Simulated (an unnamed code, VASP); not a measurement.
# CdFe: VASP beside the unnamed code, part 2 of 2

Wanted: the spread between two codes on one cell, functional and k mesh. The cell is invented: As first built, before any earlier steps moved the atoms: it takes the MgCd structure with some of its atoms replaced by other elements, volume scaled by an estimate. It may not be a known or stable phase. The cell comes out of the VASP series on this material, whose earlier steps may have relaxed, scaled or displaced it; both programs get it as it stands.

VASP 6.6.1 and the unnamed code.

So far: The structure; the unnamed code: relaxation of cell and atoms, PBE.

**3. VASP: relaxation of cell and atoms, PBE**

Level of this step: PBE, spin-polarised from a ferromagnetic start; plane waves and PAW (Cd, Fe); invented cell (VASP).

The same cell, functional, mesh and smearing now go to VASP, with its own data sets and cutoff.

Lines of VASP's logs that name or quote its potential files are left out.

File INCAR:

```
SYSTEM = CdFe
PREC = Accurate
ENCUT = 400
EDIFF = 1E-06
NELM = 100
ISMEAR = -1
SIGMA = 0.05
LREAL = .FALSE.
ALGO = Normal
GGA = PE
NBANDS = 28
ISPIN = 2
MAGMOM = 0 0 3 3
LMAXMIX = 4
LORBIT = 11
LWAVE = .FALSE.
LCHARG = .FALSE.
KPAR = 2
IBRION = 2
NSW = 60
ISIF = 3
EDIFFG = -0.01
```

File POSCAR:

```
CdFe
1.0
    2.9391405026      0.0000000000      0.0000000000
   -1.4695702513      2.5453704418      0.0000000000
    0.0000000000      0.0000000000      8.9957979564
Cd Fe
2 2
Direct
    0.6666666700      0.3333333300      0.8494461101
    0.3333333300      0.6666666700      0.1505538899
    0.3333333300      0.6666666700      0.5924664535
    0.6666666700      0.3333333300      0.4075335465
```

File KPOINTS:

```
Automatic mesh
0
Gamma
10 10 3
0 0 0
```

Potentials, in the order of the species: Cd and Fe (PBE family, release 64).

On the command line:

```console
$ mpirun -np 2 vasp_std
```

Numbers of over 12 decimals in the logs are rounded to 6 here.

The log of the run:

```text
[banner, memory and clock lines left out]
running    2 mpi-ranks, on    1 nodes
 distrk:  each k-point on    1 cores,    2 groups
 distr:  one band on    1 cores,    1 groups

 POSCAR found type information on POSCAR CdFe
 POSCAR found :  2 types and       4 ions
 LDA part: xc-table for (Slater+PW92), standard interpolation
 POSCAR, INCAR and KPOINTS ok, starting setup
 FFT: planning ... GRIDC
 FFT: planning ... GRID_SOFT
 FFT: planning ... GRID
 WAVECAR not read
 entering main loop
       N       E                     dE             d eps       ncg     rms          rms(c)
DAV:   1     0.306797267833E+03    0.30680E+03   -0.16178E+04  4032   0.133E+03
DAV:   2    -0.645908128593E+00   -0.30744E+03   -0.29021E+03  4036   0.352E+02
DAV:   3    -0.182881354951E+02   -0.17642E+02   -0.17020E+02  4564   0.108E+02
DAV:   4    -0.185614665213E+02   -0.27333E+00   -0.27270E+00  4464   0.132E+01
DAV:   5    -0.185646741397E+02   -0.32076E-02   -0.32072E-02  4496   0.135E+00    0.128E+01
DAV:   6    -0.172725763278E+02    0.12921E+01   -0.12994E+01  4560   0.375E+01    0.895E+00
DAV:   7    -0.171093207847E+02    0.16326E+00   -0.68115E+00  5328   0.221E+01    0.853E+00
DAV:   8    -0.168859046960E+02    0.22342E+00   -0.84670E-01  5168   0.878E+00    0.340E+00
DAV:   9    -0.168691835785E+02    0.16721E-01   -0.27875E-01  5456   0.385E+00    0.148E+00
DAV:  10    -0.168698355470E+02   -0.65197E-03   -0.23602E-02  4736   0.154E+00    0.532E-01
DAV:  11    -0.168724203939E+02   -0.25848E-02   -0.58974E-03  4772   0.551E-01    0.111E-01
DAV:  12    -0.168725143540E+02   -0.93960E-04   -0.21440E-04  4668   0.105E-01    0.416E-02
DAV:  13    -0.168725252403E+02   -0.10886E-04   -0.91151E-06  4264   0.225E-02    0.195E-02
DAV:  14    -0.168725356382E+02   -0.10398E-04   -0.53253E-06  3940   0.183E-02    0.854E-03
DAV:  15    -0.168725374010E+02   -0.17628E-05   -0.10618E-06  2628   0.100E-02    0.245E-03
DAV:  16    -0.168725374340E+02   -0.33031E-07   -0.24511E-07  2204   0.446E-03
   1 F= -.16872537E+02 E0= -.16859363E+02  d E =-.168725E+02  mag=     5.1965
 curvature:   0.00 expect dE= 0.000E+00 dE for cont linesearch  0.000E+00
 trial: gam= 0.00000 g(F)=  0.606E-05 g(S)=  0.853E-04 ort = 0.000E+00 (trialstep = 0.100E+01)
 search vector abs. value=  0.914E-04
 bond charge predicted
       N       E                     dE             d eps       ncg     rms          rms(c)
DAV:   1    -0.168736038032E+02   -0.10664E-02   -0.25026E-02  4344   0.164E+00    0.264E-01
DAV:   2    -0.168729824901E+02    0.62131E-03   -0.60079E-03  4652   0.909E-01    0.223E-01
DAV:   3    -0.168726520999E+02    0.33039E-03   -0.17914E-03  5352   0.451E-01    0.103E-01
DAV:   4    -0.168726076349E+02    0.44465E-04   -0.94402E-05  5120   0.974E-02    0.508E-02
DAV:   5    -0.168725888477E+02    0.18787E-04   -0.25336E-05  5328   0.387E-02    0.167E-02
DAV:   6    -0.168725878373E+02    0.10104E-05   -0.50576E-06  4076   0.247E-02    0.538E-03
DAV:   7    -0.168725878198E+02    0.17457E-07   -0.25841E-07  2168   0.516E-03
   2 F= -.16872588E+02 E0= -.16859405E+02  d E =-.503858E-04  mag=     5.2083
 trial-energy change:   -0.000050  1 .order   -0.000053   -0.000091   -0.000015
 step:   1.2013(harm=  1.2013)  dis= 0.00039  next Energy=   -16.872592 (dE=-0.549E-04)
 reached required accuracy - stopping structural energy minimisation
```

Parts of OUTCAR (step 3):

```text
ion  position               nearest neighbor table
   1  0.667  0.333  0.849-   3 2.87   3 2.87   3 2.87   2 3.20   2 3.20   2 3.20
   2  0.333  0.667  0.151-   4 2.87   4 2.87   4 2.87   1 3.20   1 3.20   1 3.20
   3  0.333  0.667  0.592-   4 2.38   4 2.38   4 2.38   1 2.87   1 2.87   1 2.87
   4  0.667  0.333  0.408-   3 2.38   3 2.38   3 2.38   2 2.87   2 2.87   2 2.87

  LATTYP: Found a hexagonal cell.
 ALAT       =     2.9391405026
 C/A-ratio  =     3.0606900039

 Subroutine GETGRP returns: Found 12 space group operations
 (whereof 12 operations were pure point group operations)

The static configuration has the point symmetry D_3d.

 Found     36 irreducible k-points:

   k-points           NKPTS =     36   k-points in BZ     NKDIM =     36   number of bands    NBANDS=     28

   dimension x,y,z NGX =    20 NGY =   20 NGZ =   60
   dimension x,y,z NGXF=    40 NGYF=   40 NGZF=  120

   ENCUT  =  400.0 eV  29.40 Ry    5.42 a.u.   4.79  4.79 14.67*2*pi/ulx,y,z

   NELECT =      40.0000    total number of electrons

 k-points in reciprocal lattice and weights: Automatic mesh
   0.00000000  0.00000000  0.00000000       0.003
   0.10000000  0.00000000  0.00000000       0.020
   0.20000000  0.00000000  0.00000000       0.020
   0.30000000  0.00000000  0.00000000       0.020
   0.40000000  0.00000000  0.00000000       0.020
   0.50000000  0.00000000  0.00000000       0.010
   0.10000000  0.10000000  0.00000000       0.020
   0.20000000  0.10000000  0.00000000       0.040
   0.30000000  0.10000000  0.00000000       0.040
[...]
0.40000000  0.20000000  0.33333333       0.040
   0.30000000  0.30000000  0.33333333       0.040

 average (electrostatic) potential at core
       1 -38.4722       2 -38.4722       3 -45.4035       4 -45.4035

 E-fermi :   3.6939

 spin component 1
 k-point     1 :       0.0000    0.0000    0.0000
  band No.  band energies     occupation
    ...
     20       2.2854      1.00000
     21       2.2854      1.00000
     22       3.1262      0.99999
     23       3.1262      0.99999
     24       3.6898      0.52067
     25       5.4316      0.00000
     26      14.4412      0.00000
     27      14.4745      0.00000
     28      18.7040      0.00000

 k-point     2 :       0.1000    0.0000    0.0000
  band No.  band energies     occupation
    ...
     19       1.8112      1.00000
     20       2.2449      1.00000
     21       2.2846      1.00000
     22       2.6989      1.00000
     23       3.1359      0.99999
     24       4.2937      0.00001
     25       5.6135      0.00000
     26      14.6469      0.00000
     27      14.6774      0.00000
     28      16.1304      0.00000

 k-point     3 :       0.2000    0.0000    0.0000
  band No.  band energies     occupation
    ...
     19       2.0167      1.00000
     20       2.1365      1.00000
     21       2.3188      1.00000
     22       2.4036      1.00000
     23       3.1494      0.99998
     24       5.3343      0.00000
     25       6.1527      0.00000
     26      12.2889      0.00000
     27      14.1631      0.00000
     28      14.6749      0.00000

 k-point     4 :       0.3000    0.0000    0.0000
  band No.  band energies     occupation
    ...
     19       1.8298      1.00000
     20       2.2465      1.00000
     21       2.4230      1.00000
     22       2.5688      1.00000
     23       3.1475      0.99998
     24       6.6688      0.00000
     25       6.9919      0.00000
     26       8.6976      0.00000
     27      10.7429      0.00000
     28      11.5177      0.00000

 k-point     5 :       0.4000    0.0000    0.0000
  band No.  band energies     occupation
    ...
     19       2.2538      1.00000
     20       2.4976      1.00000
     21       2.5826      1.00000
     22       2.9999      1.00000
     23       3.1467      0.99998
     24       5.5340      0.00000
     25       7.0470      0.00000
     26       7.8122      0.00000
     27       8.4262      0.00000
     28       9.7684      0.00000

 k-point     6 :       0.5000    0.0000    0.0000
  band No.  band energies     occupation
    ...
     19       2.4036      1.00000
     20       2.7532      1.00000
     21       2.9719      1.00000
     22       3.1576      0.99998
     23       3.2630      0.99982
     24       4.3655      0.00000
     25       5.9652      0.00000
     26       6.0605      0.00000
     27       9.6468      0.00000
     28      10.8808      0.00000

  Total       -0.0213534     -0.0213534      0.0249917      0.0000000      0.0000000      0.0000000
  in kB       -0.5076439     -0.5076439      0.5941384      0.0000000      0.0000000      0.0000000
  external PRESSURE =      -0.1403831 kB  Pullay stress =       0.0000000 kB

  energy-cutoff  :      400.00
  volume of cell :       67.39
      direct lattice vectors                 reciprocal lattice vectors
     2.939779589  0.000000000 -0.000000000     0.340161556  0.196392358 -0.000000000
    -1.469889795  2.545923907  0.000000000     0.000000000  0.392784716  0.000000000
     0.000000000  0.000000000  9.004492257     0.000000000  0.000000000  0.111055679

 POSITION                                       TOTAL-FORCE (eV/Angst)
 -----------------------------------------------------------------------------------
      1.46989      0.84864      7.64916         0.000000      0.000000      0.002703
     -0.00000      1.69728      1.35534        -0.000000      0.000000     -0.002703
     -0.00000      1.69728      5.33506        -0.000000      0.000000     -0.003247
      1.46989      0.84864      3.66943         0.000000     -0.000000      0.003247
 -----------------------------------------------------------------------------------
    total drift:                               -0.000000      0.000000      0.000000

  FREE ENERGIE OF THE ION-ELECTRON SYSTEM (eV)
  ---------------------------------------------------
  free  energy   TOTEN  =       -16.8725878198 eV

  energy  without entropy=      -16.8462226623  energy(sigma->0) =      -16.85940524

 reached required accuracy - stopping structural energy minimisation

 total charge
# of ion       s       p       d       tot
------------------------------------------
    1        0.536   0.364   9.475  10.375
    2        0.536   0.364   9.475  10.375
    3        0.426   0.378   6.199   7.004
    4        0.426   0.378   6.199   7.004
--------------------------------------------------
tot          1.925   1.484  31.349  34.758

 magnetization (x)
# of ion       s       p       d       tot
------------------------------------------
    1       -0.016  -0.012   0.004  -0.024
    2       -0.016  -0.012   0.004  -0.024
    3       -0.009  -0.025   2.658   2.624
    4       -0.009  -0.025   2.658   2.624
--------------------------------------------------
tot         -0.050  -0.073   5.324   5.201

[... 6 further parts left out ...]
```

CONTCAR:

```
CdFe
   1.00000000000000
     2.9397795890239267    0.0000000000000000   -0.0000000000000000
    -1.4698897945119633    2.5459239069443860    0.0000000000000000
     0.0000000000000000    0.0000000000000000    9.0044922566738688
  Cd              Fe
     2     2
Direct
     0.6666666699999979    0.3333333300000021    0.8494821704122809
     0.3333333300000021    0.6666666699999979    0.1505178295877191
     0.3333333300000021    0.6666666699999979    0.5924889712058274
     0.6666666699999979    0.3333333300000021    0.4075110287941725
```

The magnetic state follows from one typed start and may not be the lowest. LASPH is off, so gradient terms of the non-spherical density inside the spheres are left out; for open d or f shells this can shift gaps and moments. The run keeps the 12 symmetry operations of its start, so it cannot find a distortion of lower symmetry.

**4. Side by side**

Known differences besides the PAW data sets themselves: both relaxations stop at a tolerance, which leaves soft axes loose, and VASP keeps its plane-wave basis; the data sets hold 72 valence electrons in the unnamed code (default PAW (the set named soft_2) files) and 40 in VASP; the cutoff is 420 eV in the unnamed code and 400 eV in VASP; VASP leaves aspherical gradient terms in its spheres out (LASPH is not set), the unnamed code keeps them; the unnamed code adds a Pulay correction to the stress that steers its cell, VASP none; site moments are counted in spheres of each program's own size. Total energies have different zeros and are not compared.

Compared:

```csv
quantity,unnamed code,VASP,difference
volume (Å³),67.69,67.39,+0.44 %
"edge a after relaxation, in the typed setting (Å)",2.941,2.940,+0.04 %
"edge c after relaxation, in the typed setting (Å)",9.037,9.005,+0.37 %
total moment (μB),5.22,5.21,+0.01
moment on Fe3 (μB),2.62,2.62,0.00
moment on Fe4 (μB),2.62,2.62,0.00
```

The walks stopped with -0.01 GPa left in the unnamed code and -0.01 GPa in VASP; each walk ends within a tolerance, so the volume difference is uncertain by about these residues over the bulk modulus, most in soft cells.

**5. Results**

```yaml
difference_in_volume_relaxation_of_cell_and_atoms_pbe: 0.44 %
```

The difference in volume is 0.44 % (relaxation of cell and atoms, PBE), within the 1.2 % picked in this series as the mark of a large difference, as far as the stopping tolerances let one tell. How closely two codes agree says nothing of how well the functional describes the real material.

[Lines on the potential files, build, host, timing and source positions are cut from VASP's logs without a mark.]

[Logs are printed without paths, hosts, clocks, repeated set-up lines and the standing remarks that a program may print on its own settings, such as how far it seeks lower states.]

[Hosts, paths, dates, database ids (printed as entryN), source tags and the programs' standing remarks are cut or masked in the printed files.]
